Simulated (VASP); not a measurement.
# BaGe2 (I4_1/amd) in VASP: single point with PBE

Aim: the single point of BaGe2 with PBE.

Program: VASP 6.6.1. These are calculated values, not measurements. Logs are shortened: lines on timing, memory, paths and dates and some standing lists are left out, and cuts for length are marked.

## 1. Starting point

The structure is tetragonal, space group I4_1/amd (No. 141). Conventional cell: a = 4.755 Å, b = 4.755 Å, c = 14.731 Å, α = 90.00°, β = 90.00°, γ = 90.00°. Around Ba (site symmetry -4m2) lie 12 Ge at 3.40 to 3.59 Å. Around Ge (site symmetry 2mm) lie 3 Ge at 2.50 to 2.65 Å.

## 2. Single point, PBE

INCAR

```
ALGO = Fast
EDIFF = 1E-6
ENCUT = 520
GGA = PE
ISIF = 2
ISMEAR = 0
LASPH = True
LCHARG = False
LREAL = False
LWAVE = False
NBANDS = 47
NELM = 100
PREC = Accurate
SIGMA = 0.1
```

KPOINTS

```
k-points
0
Gamma
  6 6 6
```

POSCAR

```
BaGe2
1.0
   -2.3775000000      2.3775000000      7.3655000000
    2.3775000000     -2.3775000000      7.3655000000
    2.3775000000      2.3775000000     -7.3655000000
Ba Ge
2 4
Direct
    0.0000000000      0.0000000000      0.0000000000
    0.7500000000      0.2500000000      0.5000000000
    0.4150000000      0.4150000000      0.0000000000
    0.1650000000      0.6650000000      0.5000000000
    0.3350000000      0.8350000000      0.5000000000
    0.5850000000      0.5850000000      0.0000000000
```

Potentials or basis: VASP PAW PBE potentials, release 64 (Ba_sv, Ge_d).

Started as:

```bash
> cat potpaw_PBE.64/Ba_sv/POTCAR potpaw_PBE.64/Ge_d/POTCAR > POTCAR
> mpirun -np 1 vasp_std > vasp.out
```

OUTCAR:

```text
EDIFF = 1E-6
   ENCUT = 520
   GGA = PE
   ISIF = 2
   ISMEAR = 0
   LASPH = True
   LREAL = False
   NELM = 100
   PREC = Accurate

 ion  position               nearest neighbor table
   1  0.000  0.000  0.000-   4 3.40   5 3.40   4 3.40   5 3.40   3 3.59   6 3.59   6 3.59   6 3.59
                             3 3.59   3 3.59   6 3.59   3 3.59   2 4.38   2 4.38   2 4.38   2 4.38
   2  0.750  0.250  0.500-   3 3.40   6 3.40   3 3.40   6 3.40   4 3.59   5 3.59   5 3.59   5 3.59
                             4 3.59   5 3.59   4 3.59   4 3.59   1 4.38   1 4.38   1 4.38   1 4.38
   3  0.415  0.415  0.000-   6 2.50   5 2.65   5 2.65   2 3.40   2 3.40   1 3.59   1 3.59   1 3.59
                             1 3.59
   4  0.165  0.665  0.500-   5 2.50   6 2.65   6 2.65   1 3.40   1 3.40   2 3.59   2 3.59   2 3.59
                             2 3.59
   5  0.335  0.835  0.500-   4 2.50   3 2.65   3 2.65   1 3.40   1 3.40   2 3.59   2 3.59   2 3.59
                             2 3.59
   6  0.585  0.585  0.000-   3 2.50   4 2.65   4 2.65   2 3.40   2 3.40   1 3.59   1 3.59   1 3.59
                             1 3.59

  LATTYP: Found a body centered tetragonal cell.
 ALAT       =     4.7550000000
 C/A-ratio  =     3.0980021030

  Lattice vectors:

 A1 = (  -2.3775000000,   2.3775000000,   7.3655000000)
 A2 = (   2.3775000000,  -2.3775000000,   7.3655000000)
 A3 = (   2.3775000000,   2.3775000000,  -7.3655000000)

Analysis of symmetry for initial positions (statically):
=====================================================================
 Subroutine PRICEL returns:
 Original cell was already a primitive cell.

 Routine SETGRP: Setting up the symmetry group for a
 body centered tetragonal supercell.

 Subroutine GETGRP returns: Found 16 space group operations
 (whereof  8 operations were pure point group operations)
 out of a pool of 16 trial point group operations.

The static configuration has the point symmetry D_2d.
 The point group associated with its full space group is D_4h.

Analysis of symmetry for dynamics (positions and initial velocities):
=====================================================================
 Subroutine PRICEL returns:
 Original cell was already a primitive cell.

 Routine SETGRP: Setting up the symmetry group for a
 body centered tetragonal supercell.
[... 114 lines left out ...]
   EDIFF  = 0.1E-05   stopping-criterion for ELM
   LREAL  =      F    real-space projection
   EDIFFG = 0.1E-04   stopping-criterion for IOM
   NSW    =      0    number of steps for IOM
   IBRION =     -1    ionic relax: 0-MD 1-quasi-New 2-CG
   NFREE  =      0    steps in history (QN), initial steepest desc. (CG)
   ISIF   =      2    stress and relaxation
   ISYM   =      2    0-nonsym 1-usesym 2-fastsym
   POTIM  = 0.5000    time-step for ionic-motion
   TEBEG  =    0.0;   TEEND  =   0.0 temperature during run
   PSTRESS=    0.0 pullay stress
   NELECT =      76.0000    total number of electrons
   NUPDOWN=      -1.0000    fix difference up-down
   EMIN   =  10.00;   EMAX   =-10.00  energy-range for DOS
   EFERMI =   0.00;   METHOD = LEGACY
   ISMEAR =     0;   SIGMA  =   0.10  broadening in eV -4-tet -1-fermi 0-gaus
   EFERMI_NEDOS =   21; number of points for ismear=-14 and -15
   IALGO  =     68    algorithm
   IMIX   =      4    mixing-type and parameters
     AMIX     =   0.40;   BMIX     =  1.00
     AMIX_MAG =   1.60;   BMIX_MAG =  1.00
  volume/ion in A,a.u.               =      27.76       187.30
  Fermi-wavevector in a.u.,A,eV,Ry     =   1.260409  2.381828 21.614646  1.588632
  Thomas-Fermi vector in A             =   2.393920
   LORBIT       =      0    0 simple, 1 ext, 2 COOP (PROOUT), +10 PAW based schemes
   GGA     = PE    functional components
   LHFCALC =     F    Hartree Fock is set to
   AEXX    =    0.0000 exact exchange contribution
   IVDW    =     0    specifies the selected vdW correction
   LEPSILON=     F    determine dielectric tensor
   LRPA    =     F    only Hartree local field effects (RPA)
 non-spin polarized calculation
 RMM-DIIS sequential band-by-band and
 Gauss-broadening in eV      SIGMA  =   0.10
  energy-cutoff  :      520.00
  volume of cell :      166.53
 maximum number of plane-waves:      4504
   NGX = 31   NGY = 31   NGZ = 31

 number of electron      75.9999992 magnetization

 Free energy of the ion-electron system (eV)
  ---------------------------------------------------
  ext. energy  EPLUGINS =         0.00000000
  ---------------------------------------------------
  free energy    TOTEN  =       -24.85325891 eV

  energy without entropy =      -24.83776046  energy(sigma->0) =      -24.84550968

 E-fermi :   4.0009     XC(G=0):  -9.7036

 val. band max:        3.9750673494   @ k =   0.3333   0.0000   0.0000
 cond. band min:       4.0035327609   @ k =  -0.1667   0.3333   0.1667
 fundamental gap:      0.0284654115
 Fermi energy:         4.0008515828

 k-point     1 :       0.0000    0.0000    0.0000
  band No.  band energies     occupation
      1     -23.5197      2.00000
      2     -23.4795      2.00000
      3     -20.3458      2.00000
      4     -20.3371      2.00000
      5     -20.3032      2.00000
      6     -20.3032      2.00000
[... 1189 lines left out ...]
     46       7.8866      0.00000
     47       8.0035      0.00000

 [... further k-points ...]

------------------------ aborting loop because EDIFF is reached ----------------------------------------

  FORCE on cell =-STRESS in cart. coord.  units (eV):
  Direction    XX          YY          ZZ          XY          YZ          ZX
  --------------------------------------------------------------------------------------
  -------------------------------------------------------------------------------------
  Total        1.8531654      1.8531654      1.2541746      0.0000000      0.0000000      0.0000000
  in kB       17.8287747     17.8287747     12.0660548      0.0000000      0.0000000      0.0000000
  external PRESSURE =      15.9078681 kB  Pullay stress =       0.0000000 kB

 VOLUME and BASIS-vectors are now :
 -----------------------------------------------------------------------------
  energy-cutoff  :      520.00
  volume of cell :      166.53
      direct lattice vectors                 reciprocal lattice vectors
    -2.377500000  2.377500000  7.365500000     0.000000000  0.210304942  0.067884054
     2.377500000 -2.377500000  7.365500000     0.210304942  0.000000000  0.067884054
     2.377500000  2.377500000 -7.365500000     0.210304942  0.210304942  0.000000000

 POSITION                                       TOTAL-FORCE (eV/Angst)
 -----------------------------------------------------------------------------------
      0.00000      0.00000      0.00000         0.000000      0.000000      0.000000
     -0.00000      2.37750      3.68275         0.000000      0.000000      0.000000
      0.00000      0.00000      6.11336         0.000000      0.000000      0.286405
      2.37750      0.00000      2.43061        -0.000000     -0.000000      0.286405
      2.37750     -0.00000      4.93489         0.000000      0.000000     -0.286405
      0.00000      0.00000      8.61764        -0.000000     -0.000000     -0.286405
 -----------------------------------------------------------------------------------
    total drift:                               -0.000000     -0.000000      0.000000

  FREE ENERGIE OF THE ION-ELECTRON SYSTEM (eV)
  ---------------------------------------------------
  free  energy   TOTEN  =       -24.8532589065 eV

  energy  without entropy=      -24.8377604563  energy(sigma->0) =      -24.84550968
```

OSZICAR:

```text
N       E                     dE             d eps       ncg     rms          rms(c)
DAV:   1     0.907965684185E+03    0.90797E+03   -0.35713E+04  3581   0.357E+03
DAV:   2     0.144043308770E+03   -0.76392E+03   -0.73155E+03  2892   0.995E+02
DAV:   3    -0.119225319965E+02   -0.15597E+03   -0.15203E+03  3201   0.234E+02
[... 35 lines left out ...]
RMM:  39    -0.248532551133E+02   -0.13532E-05   -0.15656E-05  1755   0.717E-03    0.154E-02
RMM:  40    -0.248532563023E+02   -0.11891E-05   -0.13677E-05  1698   0.670E-03    0.155E-02
RMM:  41    -0.248532573202E+02   -0.10178E-05   -0.11539E-05  1804   0.672E-03    0.160E-02
RMM:  42    -0.248532581491E+02   -0.82895E-06   -0.10456E-05  1708   0.620E-03    0.159E-02
RMM:  43    -0.248532589065E+02   -0.75742E-06   -0.93006E-06  1636   0.606E-03
   1 F= -.24853259E+02 E0= -.24845510E+02  d E =-.154985E-01
```

Run time: 25 min. Hardware: 1 thread of Intel Xeon Platinum 8488C (Sapphire Rapids), shared host; peak memory 0.61 GiB.

Results:

| Item | Value |
| --- | --- |
| Free energy | -24.8533 eV |
| Pressure | 1.6 GPa |
| Largest force | 0.286 eV/Å |
| Band gap on the k mesh | none (metal or under the smearing width) |

Forces in eV/Å, atoms in the order of the input:
```
Ba   0.000  0.000  0.000
Ba   0.000  0.000  0.000
Ge   0.000  0.000  0.286
Ge   0.000  0.000  0.286
Ge   0.000  0.000 -0.286
Ge   0.000  0.000 -0.286
```

Stress tensor (GPa, compression positive):
```
1.78 0.00 0.00
0.00 1.78 0.00
0.00 0.00 1.21
```

Levels at points of the mesh, in eV from the Fermi level:
| k point | band 35 | band 36 | band 37 | band 38 | band 39 | band 40 | band 41 | band 42 |
| --- | --- | --- | --- | --- | --- | --- | --- | --- |
| (0.00, 0.00, 0.00) | -1.46 | -1.31 | -1.31 | -0.83 | 0.86 | 0.93 | 2.11 | 2.49 |
| (0.50, 0.00, 0.00) | -2.52 | -0.94 | -0.89 | -0.27 | 0.07 | 0.74 | 2.31 | 3.01 |
| (0.50, 0.50, 0.00) | -1.53 | -1.53 | -0.89 | -0.89 | 1.40 | 1.40 | 3.85 | 3.85 |
| (0.50, 0.50, 0.50) | -1.36 | -1.36 | -1.31 | -1.31 | 1.34 | 1.34 | 1.93 | 1.93 |
